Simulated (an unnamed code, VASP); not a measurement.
# Cross-check of CaS between VASP and the unnamed code, part 2 of 2

Wanted: the spread between two codes on one cell, functional and k mesh. The cell is taken from a series of VASP runs on this material, whose earlier steps may have relaxed, scaled or displaced it; both programs get it as it stands.

VASP 6.6.1 and the unnamed code.

So far: The starting structure; the unnamed code: zone-centre phonons, PBE.

## 3. VASP: zone-centre phonons, PBE

Level of this step: PBE; plane waves and PAW (Ca_sv, S) (VASP).

The same cell, functional and mesh now go to VASP, with its own data sets and cutoff.

Lines of VASP's logs that name or quote its potential files are left out.

The input, INCAR:

```
SYSTEM = CaS
PREC = Accurate
ENCUT = 400
EDIFF = 1E-08
NELM = 100
ISMEAR = 0
SIGMA = 0.02
LREAL = .FALSE.
ALGO = Normal
GGA = PE
NBANDS = 14
LORBIT = 11
LWAVE = .FALSE.
LCHARG = .FALSE.
KPAR = 4
IBRION = 8
LEPSILON = .TRUE.
```

The input, POSCAR:

```
CaS
1.0
    0.0000000000      2.8430000000      2.8430000000
    2.8430000000      0.0000000000      2.8430000000
    2.8430000000      2.8430000000      0.0000000000
Ca S
1 1
Direct
    0.0000000000      0.0000000000      0.0000000000
    0.5000000000      0.5000000000      0.5000000000
```

The input, KPOINTS:

```
Automatic mesh
0
Gamma
12 12 12
0 0 0
```

PAW data sets: Ca_sv and S (PBE family, release 64).

The run is started by

```
$ mpirun -np 4 vasp_std
```

Numbers of over 12 decimals in the logs are rounded to 6 here.

The log of the run:

```text
[banner, memory and clock lines left out]
running    4 mpi-ranks, on    1 nodes
 distrk:  each k-point on    1 cores,    4 groups
 distr:  one band on    1 cores,    1 groups

 POSCAR found type information on POSCAR CaS
 POSCAR found :  2 types and       2 ions
 LDA part: xc-table for (Slater+PW92), standard interpolation
 POSCAR, INCAR and KPOINTS ok, starting setup
 FFT: planning ... GRIDC
 FFT: planning ... GRID_SOFT
 FFT: planning ... GRID
 WAVECAR not read
 entering main loop
       N       E                     dE             d eps       ncg     rms          rms(c)
DAV:   1     0.967604279044E+02    0.96760E+02   -0.66373E+03  2016   0.879E+02
DAV:   2    -0.640500763911E+01   -0.10317E+03   -0.98085E+02  2466   0.239E+02
DAV:   3    -0.104126468410E+02   -0.40076E+01   -0.39782E+01  2694   0.464E+01
DAV:   4    -0.106163325315E+02   -0.20369E+00   -0.20359E+00  2986   0.923E+00
DAV:   5    -0.106180409373E+02   -0.17084E-02   -0.17083E-02  2694   0.940E-01    0.506E+00
DAV:   6    -0.103632425339E+02    0.25480E+00   -0.47549E-01  2388   0.345E+00    0.341E+00
DAV:   7    -0.103557993220E+02    0.74432E-02   -0.11676E-01  2774   0.210E+00    0.179E+00
DAV:   8    -0.103622828672E+02   -0.64835E-02   -0.19054E-02  2148   0.119E+00    0.231E-01
DAV:   9    -0.103620192227E+02    0.26364E-03   -0.11567E-03  2532   0.316E-01    0.834E-02
DAV:  10    -0.103622641740E+02   -0.24495E-03   -0.33302E-04  2694   0.134E-01    0.269E-02
DAV:  11    -0.103623040850E+02   -0.39911E-04   -0.82782E-05  2214   0.801E-02    0.210E-02
DAV:  12    -0.103623035273E+02    0.55767E-06   -0.42069E-06  2764   0.142E-02    0.748E-03
DAV:  13    -0.103623033347E+02    0.19266E-06   -0.76511E-07  2400   0.602E-03    0.168E-03
DAV:  14    -0.103623032429E+02    0.91754E-07   -0.20675E-08  2450   0.126E-03    0.129E-03
DAV:  15    -0.103623032887E+02   -0.45758E-07   -0.65807E-09  1212   0.649E-04    0.881E-05
DAV:  16    -0.103623032952E+02   -0.65245E-08   -0.10961E-09  1104   0.251E-04
   1 F= -.10362303E+02 E0= -.10362303E+02  d E =-.622016E-11
 Linear response reoptimize wavefunctions to high precision
DAV:   1    -0.103623032933E+02    0.19163E-08   -0.17131E-10  1404   0.101E-04
DAV:   2    -0.103623032933E+02   -0.27057E-10   -0.57346E-11  1104   0.437E-05
 Linear response G [H, r] |phi>, progress :
  Direction:   1
       N       E                     dE             d eps       ncg     rms
RMM:   1    -0.573809930889E+02   -0.57381E+02    0.57908E+02  3636   0.158E+02
RMM:   2    -0.576633135840E+02   -0.28232E+00   -0.13094E+01  3696   0.268E+01
RMM:   3    -0.585142416809E+02   -0.85093E+00   -0.34575E+00  4511   0.910E+00
RMM:   4    -0.586356030866E+02   -0.12136E+00   -0.11091E+00  4914   0.345E+00
RMM:   5    -0.586686238366E+02   -0.33021E-01   -0.19179E-01  4820   0.139E+00
RMM:   6    -0.586740304155E+02   -0.54066E-02   -0.39809E-02  4984   0.605E-01
RMM:   7    -0.586751633262E+02   -0.11329E-02   -0.68919E-03  5020   0.260E-01
RMM:   8    -0.586751540151E+02    0.93111E-05    0.42821E-03  5064   0.122E-01
RMM:   9    -0.586754139278E+02   -0.25991E-03    0.61278E-03  5004   0.549E-02
RMM:  10    -0.586754234781E+02   -0.95503E-05    0.12334E-03  4980   0.269E-02
RMM:  11    -0.586754003120E+02    0.23166E-04    0.19360E-04  4880   0.132E-02
RMM:  12    -0.586754016262E+02   -0.13142E-05    0.30075E-04  4764   0.690E-03
RMM:  13    -0.586754011167E+02    0.50954E-06    0.35446E-05  4560   0.355E-03
RMM:  14    -0.586754032090E+02   -0.20923E-05    0.34150E-05  4345   0.205E-03
RMM:  15    -0.586754067485E+02   -0.35395E-05   -0.26321E-05  4004   0.129E-03
RMM:  16    -0.586754010889E+02    0.56595E-05    0.32421E-05  3626   0.888E-04
RMM:  17    -0.586754009957E+02    0.93212E-07    0.69231E-06  3286   0.662E-04
RMM:  18    -0.586754004874E+02    0.50830E-06    0.11085E-05  3052   0.548E-04
RMM:  19    -0.586754020445E+02   -0.15571E-05   -0.68009E-05  2837   0.492E-04
RMM:  20    -0.586754009775E+02    0.10670E-05    0.37397E-05  2673   0.458E-04
RMM:  21    -0.586754011154E+02   -0.13796E-06   -0.45416E-06  2571   0.440E-04
RMM:  22    -0.586754004829E+02    0.63257E-06    0.13573E-05  2468   0.431E-04
RMM:  23    -0.586754019161E+02   -0.14332E-05   -0.45865E-05  2361   0.424E-04
 Linear response G [H, r] |phi>, progress :
  Direction:   2
       N       E                     dE             d eps       ncg     rms
RMM:   1    -0.552892356376E+02   -0.55289E+02    0.55909E+02  3662   0.152E+02
RMM:   2    -0.529598631120E+02    0.23294E+01   -0.13538E+01  3694   0.266E+01
RMM:   3    -0.534409316818E+02   -0.48107E+00   -0.21202E+00  4488   0.832E+00
RMM:   4    -0.535153772937E+02   -0.74446E-01   -0.55425E-01  4917   0.285E+00
RMM:   5    -0.535346990784E+02   -0.19322E-01   -0.10370E-01  4908   0.111E+00
RMM:   6    -0.535376571994E+02   -0.29581E-02   -0.19897E-02  5042   0.468E-01
RMM:   7    -0.535382265696E+02   -0.56937E-03   -0.32996E-03  5094   0.206E-01
[...]
RMM:  10    -0.568846775499E+00   -0.31076E-04   -0.62919E-05 11039   0.722E-03    0.158E-03
RMM:  11    -0.568839928713E+00    0.68468E-05   -0.41250E-05 10778   0.375E-03    0.456E-04
RMM:  12    -0.568841692151E+00   -0.17634E-05   -0.15998E-05 10922   0.182E-03    0.376E-04
RMM:  13    -0.568838155654E+00    0.35365E-05   -0.82182E-06 10753   0.816E-04    0.117E-04
[...]
RMM:  15    -0.568838925827E+00   -0.28721E-06   -0.14788E-06 10094   0.170E-04    0.187E-05
RMM:  16    -0.568838776940E+00    0.14889E-06   -0.65501E-07  7904   0.848E-05    0.154E-05
RMM:  17    -0.568838895524E+00   -0.11858E-06   -0.29715E-07  6202   0.563E-05    0.221E-06
 change of polarisation eV/A/(eV/A) component  2 :     0.143     1.021     0.010
 dielectric tensor                  component  2 :     0.564     5.021     0.041
 Linear response to external field, progress :
  Direction:   3
       N       E                     dE             d eps       ncg     rms          rms(c)
RMM:   1    -0.540113684870E+00   -0.54011E+00   -0.19362E+00 10320   0.493E+00
RMM:   2    -0.565062735479E+00   -0.24949E-01   -0.83396E-02  8815   0.116E+00    0.152E+00
RMM:   3    -0.523093342891E+00    0.41969E-01   -0.10437E-01  9045   0.151E+00    0.761E-01
RMM:   4    -0.543879609288E+00   -0.20786E-01   -0.53511E-02  9782   0.113E+00    0.252E-01
RMM:   5    -0.566401707694E+00   -0.22522E-01   -0.53614E-03  9767   0.452E-01    0.738E-02
RMM:   6    -0.566915797419E+00   -0.51409E-03   -0.15153E-03 10560   0.179E-01    0.354E-02
RMM:   7    -0.568592587218E+00   -0.16768E-02   -0.28203E-04 10240   0.850E-02    0.804E-03
RMM:   8    -0.568762238334E+00   -0.16965E-03   -0.13527E-04 11042   0.370E-02    0.746E-03
RMM:   9    -0.568814758738E+00   -0.52520E-04   -0.95295E-05 11032   0.155E-02    0.378E-03
RMM:  10    -0.568846814967E+00   -0.32056E-04   -0.48667E-05 11065   0.725E-03    0.168E-03
RMM:  11    -0.568839451848E+00    0.73631E-05   -0.29431E-05 10801   0.381E-03    0.457E-04
RMM:  12    -0.568841089462E+00   -0.16376E-05   -0.12358E-05 10982   0.180E-03    0.318E-04
RMM:  13    -0.568838143746E+00    0.29457E-05   -0.59295E-06 10903   0.797E-04    0.105E-04
RMM:  14    -0.568838724944E+00   -0.58120E-06   -0.27579E-06 11080   0.366E-04    0.118E-05
RMM:  15    -0.568838862881E+00   -0.13794E-06   -0.13248E-06 10147   0.170E-04    0.110E-05
RMM:  16    -0.568838778267E+00    0.84613E-07   -0.53253E-07  7760   0.837E-05    0.148E-05
RMM:  17    -0.568838899463E+00   -0.12120E-06   -0.31317E-07  6186   0.565E-05    0.188E-06
 change of polarisation eV/A/(eV/A) component  3 :     0.028     0.118     1.021
 dielectric tensor                  component  3 :     0.110     0.466     5.021
 Linear response DOF=           2
 Linear response progress:
  Degree of freedom:   1/  2
       N       E                     dE             d eps       ncg     rms          rms(c)
RMM:   1    -0.458613099718E+00   -0.45861E+00    0.94407E-01  5175   0.117E+01
RMM:   2    -0.409155236074E+00    0.49458E-01   -0.83434E-02  7297   0.256E+00    0.203E-01
RMM:   3    -0.409927896841E+00   -0.77266E-03   -0.18387E-02  9379   0.748E-01    0.142E-01
RMM:   4    -0.410508645053E+00   -0.58075E-03   -0.32669E-03 10416   0.296E-01    0.737E-02
RMM:   5    -0.410682088969E+00   -0.17344E-03   -0.46758E-04 10043   0.117E-01    0.711E-03
RMM:   6    -0.410736868453E+00   -0.54779E-04   -0.15572E-04 11077   0.556E-02    0.102E-02
RMM:   7    -0.410743540569E+00   -0.66721E-05   -0.35938E-05 10671   0.265E-02    0.247E-03
RMM:   8    -0.410730420046E+00    0.13121E-04   -0.23939E-05 11171   0.143E-02    0.725E-04
RMM:   9    -0.410730385492E+00    0.34554E-07   -0.10432E-05 11519   0.808E-03    0.126E-03
RMM:  10    -0.410730110638E+00    0.27485E-06   -0.77191E-06 11108   0.532E-03    0.302E-04
RMM:  11    -0.410730010140E+00    0.10050E-06   -0.62801E-06 11607   0.367E-03    0.175E-04
RMM:  12    -0.410730257290E+00   -0.24715E-06   -0.57810E-06 11627   0.280E-03    0.637E-05
RMM:  13    -0.410730414264E+00   -0.15697E-06   -0.31497E-06 12054   0.223E-03    0.568E-05
RMM:  14    -0.410730223919E+00    0.19035E-06   -0.13345E-06 10563   0.190E-03    0.105E-04
[...]
RMM:  27    -0.410732581002E+00   -0.85756E-08    0.32031E-07 10591   0.346E-04    0.128E-05
RMM:  28    -0.410732723885E+00   -0.14288E-06   -0.12815E-07 11106   0.314E-04    0.537E-06
RMM:  29    -0.410732736471E+00   -0.12585E-07    0.26227E-07 10183   0.270E-04    0.437E-06
RMM:  30    -0.410732811211E+00   -0.74740E-07   -0.11807E-07 10128   0.243E-04    0.388E-06
RMM:  31    -0.410732790726E+00    0.20485E-07    0.14343E-07  9064   0.213E-04    0.628E-06
RMM:  32    -0.410732803613E+00   -0.12887E-07   -0.26290E-08  7620   0.191E-04    0.899E-06
RMM:  33    -0.410732783193E+00    0.20421E-07    0.13507E-07  8837   0.173E-04    0.128E-05
RMM:  34    -0.410732792620E+00   -0.94268E-08    0.67248E-08  5840   0.153E-04    0.144E-05
 first order change of Fermi-energy   0.18396E-03
 force on displaced ion       1 direction 1 :  -3.261   0.000   0.000
 Born effective charge ion    1 direction 1 :   2.363   0.000   0.000
 Linear response progress:
  Degree of freedom:   2/  2
       N       E                     dE             d eps       ncg     rms          rms(c)
RMM:   1    -0.117146388049E+00   -0.11715E+00   -0.68112E-02 10684   0.165E+00
RMM:   2    -0.108012064101E+00    0.91343E-02   -0.92708E-03  8898   0.496E-01    0.116E-01
RMM:   3    -0.108699914811E+00   -0.68785E-03   -0.83138E-04  8603   0.154E-01    0.396E-02
RMM:   4    -0.109476385199E+00   -0.77647E-03   -0.23776E-04  8622   0.682E-02    0.191E-02
RMM:   5    -0.109578254891E+00   -0.10187E-03   -0.46323E-05  9752   0.259E-02    0.149E-02
RMM:   6    -0.109607277719E+00   -0.29023E-04   -0.72062E-06  8976   0.137E-02    0.387E-03
RMM:   7    -0.109629813882E+00   -0.22536E-04   -0.26821E-06  9822   0.558E-03    0.147E-03
RMM:   8    -0.109621882094E+00    0.79318E-05    0.79187E-06 10263   0.249E-03    0.500E-04
RMM:   9    -0.109625433961E+00   -0.35519E-05   -0.10499E-05 10527   0.103E-03    0.107E-04
RMM:  10    -0.109625158029E+00    0.27593E-06    0.14616E-05 10737   0.475E-04    0.564E-05
RMM:  11    -0.109624436542E+00    0.72149E-06    0.43543E-07 10684   0.205E-04    0.256E-05
RMM:  12    -0.109624399991E+00    0.36551E-07   -0.67403E-07 11121   0.851E-05    0.293E-05
RMM:  13    -0.109624393867E+00    0.61239E-08    0.28421E-07 11011   0.370E-05    0.658E-06
RMM:  14    -0.109624375757E+00    0.18111E-07   -0.75349E-08 10672   0.180E-05    0.551E-06
RMM:  15    -0.109624383710E+00   -0.79529E-08   -0.37830E-09 10502   0.903E-06    0.153E-06
 first order change of Fermi-energy   0.37339E-03
 force on displaced ion       2 direction 1 :  -3.264   0.000   0.000
 Born effective charge ion    2 direction 1 :  -2.364   0.000   0.000
 Born effective charges drift removed
 Linear response finished
```

From OUTCAR (step 3):

```text
ion  position               nearest neighbor table
   1  0.000  0.000  0.000-   2 2.84   2 2.84   2 2.84   2 2.84   2 2.84   2 2.84
   2  0.500  0.500  0.500-   1 2.84   1 2.84   1 2.84   1 2.84   1 2.84   1 2.84

  LATTYP: Found a face centered cubic cell.
 ALAT       =     5.6860000000

 Subroutine GETGRP returns: Found 48 space group operations
 (whereof 48 operations were pure point group operations)

The static configuration has the point symmetry O_h .

 Found     72 irreducible k-points:

   k-points           NKPTS =     72   k-points in BZ     NKDIM =     72   number of bands    NBANDS=     14

   dimension x,y,z NGX =    28 NGY =   28 NGZ =   28
   dimension x,y,z NGXF=    56 NGYF=   56 NGZF=   56

   ENCUT  =  400.0 eV  29.40 Ry    5.42 a.u.   6.56  6.56  6.56*2*pi/ulx,y,z

   NELECT =      16.0000    total number of electrons

 k-points in reciprocal lattice and weights: Automatic mesh
   0.00000000  0.00000000  0.00000000       0.001
   0.08333333  0.00000000  0.00000000       0.005
   0.16666667  0.00000000  0.00000000       0.005
   0.25000000  0.00000000  0.00000000       0.005
   0.33333333  0.00000000  0.00000000       0.005
   0.41666667  0.00000000  0.00000000       0.005
   0.50000000  0.00000000  0.00000000       0.002
   0.08333333  0.08333333  0.00000000       0.003
   0.16666667  0.08333333  0.00000000       0.014
[...]
-0.33333333  0.50000000  0.16666667       0.007
  -0.25000000  0.50000000  0.25000000       0.003

 average (electrostatic) potential at core
       1 -45.2733       2 -86.7580

  Total        0.2773178      0.2773178      0.2773178     -0.0000000      0.0000000     -0.0000000
  in kB        9.6678024      9.6678024      9.6678024     -0.0000000      0.0000000     -0.0000000
  external PRESSURE =       9.6678024 kB  Pullay stress =       0.0000000 kB

  energy-cutoff  :      400.00
  volume of cell :       45.96
      direct lattice vectors                 reciprocal lattice vectors
     0.000000000  2.843000000  2.843000000    -0.175870559  0.175870559  0.175870559
     2.843000000  0.000000000  2.843000000     0.175870559 -0.175870559  0.175870559
     2.843000000  2.843000000  0.000000000     0.175870559  0.175870559 -0.175870559

 POSITION                                       TOTAL-FORCE (eV/Angst)
 -----------------------------------------------------------------------------------
      0.00000      0.00000      0.00000         0.000000     -0.000000      0.000000
      2.84300      2.84300      2.84300        -0.000000      0.000000     -0.000000
 -----------------------------------------------------------------------------------
    total drift:                                0.000000      0.000000      0.000000

 MACROSCOPIC STATIC DIELECTRIC TENSOR (including local field effects in DFT)
 ------------------------------------------------------
           5.020719     0.000000     0.000000
           0.000000     5.020719     0.000000
           0.000000    -0.000000     5.020719
 ------------------------------------------------------

 PIEZOELECTRIC TENSOR (including local field effects)  for field in x, y, z        (C/m^2)
          XX          YY          ZZ          XY          YZ          ZX
  --------------------------------------------------------------------------------
  x     0.00000     0.00000     0.00000     0.00000     0.00000     0.00000
  y     0.00000     0.00000     0.00000     0.00000     0.00000     0.00000
  z     0.00000     0.00000     0.00000     0.00000     0.00000     0.00000

 BORN EFFECTIVE CHARGES (including local field effects) (in |e|, cummulative output)
 ---------------------------------------------------------------------------------
 ion    1
    1     2.36342    -0.00000     0.00000
    2     0.00000     2.36342     0.00000
    3     0.00000     0.00000     2.36342
 ion    2
    1    -2.36342     0.00000    -0.00000
    2    -0.00000    -2.36342    -0.00000
    3     0.00000    -0.00000    -2.36342

 Eigenvectors and eigenvalues of the dynamical matrix
 ----------------------------------------------------

   1 f  =    6.690402 THz    42.037034 2PiTHz  223.167781 cm-1    27.669266 meV
             X         Y         Z           dx          dy          dz
      0.000000  0.000000  0.000000    -0.000918   -0.268191    0.610225
      2.843000  2.843000  2.843000     0.001026    0.299934   -0.682449

   2 f  =    6.690402 THz    42.037034 2PiTHz  223.167781 cm-1    27.669266 meV
             X         Y         Z           dx          dy          dz
      0.000000  0.000000  0.000000    -0.001716   -0.610222   -0.268193
      2.843000  2.843000  2.843000     0.001919    0.682447    0.299935

   3 f  =    6.690402 THz    42.037034 2PiTHz  223.167781 cm-1    27.669266 meV
             X         Y         Z           dx          dy          dz
      0.000000  0.000000  0.000000    -0.666557    0.001940   -0.000150
      2.843000  2.843000  2.843000     0.745449   -0.002170    0.000167

   4 f/i=    0.001150 THz     0.007223 2PiTHz    0.038343 cm-1     0.004754 meV
             X         Y         Z           dx          dy          dz
      0.000000  0.000000  0.000000     0.277428    0.687641    0.076696
      2.843000  2.843000  2.843000     0.248067    0.614867    0.068579

   5 f/i=    0.001150 THz     0.007223 2PiTHz    0.038343 cm-1     0.004754 meV
             X         Y         Z           dx          dy          dz
      0.000000  0.000000  0.000000    -0.690184    0.269208    0.082896
      2.843000  2.843000  2.843000    -0.617141    0.240717    0.074123

   6 f/i=    0.001150 THz     0.007223 2PiTHz    0.038343 cm-1     0.004754 meV
             X         Y         Z           dx          dy          dz
      0.000000  0.000000  0.000000    -0.048770    0.101860   -0.736848
      2.843000  2.843000  2.843000    -0.043608    0.091080   -0.658866

 MACROSCOPIC STATIC DIELECTRIC TENSOR IONIC CONTRIBUTION
 ------------------------------------------------------
           6.741378    -0.000000    -0.000000
          -0.000000     6.741378     0.000000
          -0.000000     0.000000     6.741378
 ------------------------------------------------------

 ELASTIC MODULI CONTR FROM IONIC RELAXATION (kBar)
 Direction    XX          YY          ZZ          XY          YZ          ZX
 --------------------------------------------------------------------------------
 XX           0.0000      0.0000      0.0000      0.0000      0.0000      0.0000
 YY           0.0000      0.0000      0.0000      0.0000      0.0000      0.0000
 ZZ           0.0000      0.0000      0.0000      0.0000      0.0000      0.0000
 XY           0.0000      0.0000      0.0000      0.0000      0.0000      0.0000
 YZ           0.0000      0.0000      0.0000      0.0000      0.0000      0.0000
 ZX           0.0000      0.0000      0.0000      0.0000      0.0000      0.0000
 --------------------------------------------------------------------------------

 PIEZOELECTRIC TENSOR IONIC CONTR  for field in x, y, z        (C/m^2)
          XX          YY          ZZ          XY          YZ          ZX
  --------------------------------------------------------------------------------
  x     0.00000     0.00000     0.00000     0.00000     0.00000     0.00000
  y     0.00000     0.00000     0.00000     0.00000     0.00000     0.00000
  z     0.00000     0.00000     0.00000     0.00000     0.00000     0.00000
```

The gap is read on the k-mesh alone, so it is an upper bound where the band edges lie off the mesh. Energies printed during the response cycles are not total energies of the cell.

## 4. Comparison

Known differences besides the potentials themselves: the cutoff is 420 eV in the unnamed code and 400 eV in VASP; VASP leaves aspherical gradient terms in its spheres out (LASPH is not set), the unnamed code keeps them. Total energies have different zeros and are not compared.

The two programs side by side:

| quantity | unnamed code | VASP | difference |
| --- | --- | --- | --- |
| ε∞ xx | 5.02 | 5.02 | -0.09 % |
| ε∞ yy | 5.02 | 5.02 | -0.09 % |
| ε∞ zz | 5.02 | 5.02 | -0.09 % |
| Born charge of Ca1 (mean of the diagonal) (e) | 2.36 | 2.36 | 0.00 |
| Born charge of S2 (mean of the diagonal) (e) | -2.36 | -2.36 | 0.00 |
| optical mode 1 to 3 (cm⁻¹) | 221.6 | 223.2 | -0.69 % |

Modes are paired by rising frequency and degeneracy, not by their patterns, so a pair may still set unlike modes beside each other.

## 5. Summary of results

```
r.m.s. difference of the optical zone-centre modes, each program's sorted by frequency (zone-centre phonons, PBE) : 1.5 cm⁻¹
difference in optical mode 1 to 3 (zone-centre phonons, PBE)                                                      : -0.7 %
```

The r.m.s. difference of the optical zone-centre modes, each program's sorted by frequency is 1.5 cm⁻¹ (zone-centre phonons, PBE). Among the rows given in per cent, the largest difference of the zone-centre phonons, PBE pair is in optical mode 1 to 3, -0.7 %. How closely two codes agree says nothing of how well the functional describes the real material.

[Lines on the potential files, build, host, timing and source positions are cut from VASP's logs without a mark.]

[Logs are printed without paths, hosts, clocks, repeated set-up lines and the standing remarks that a program may print on its own settings, such as how far it seeks lower states.]

[Hosts, paths, dates, database ids (printed as entryN), source tags and the programs' standing remarks are cut or masked in the printed files.]
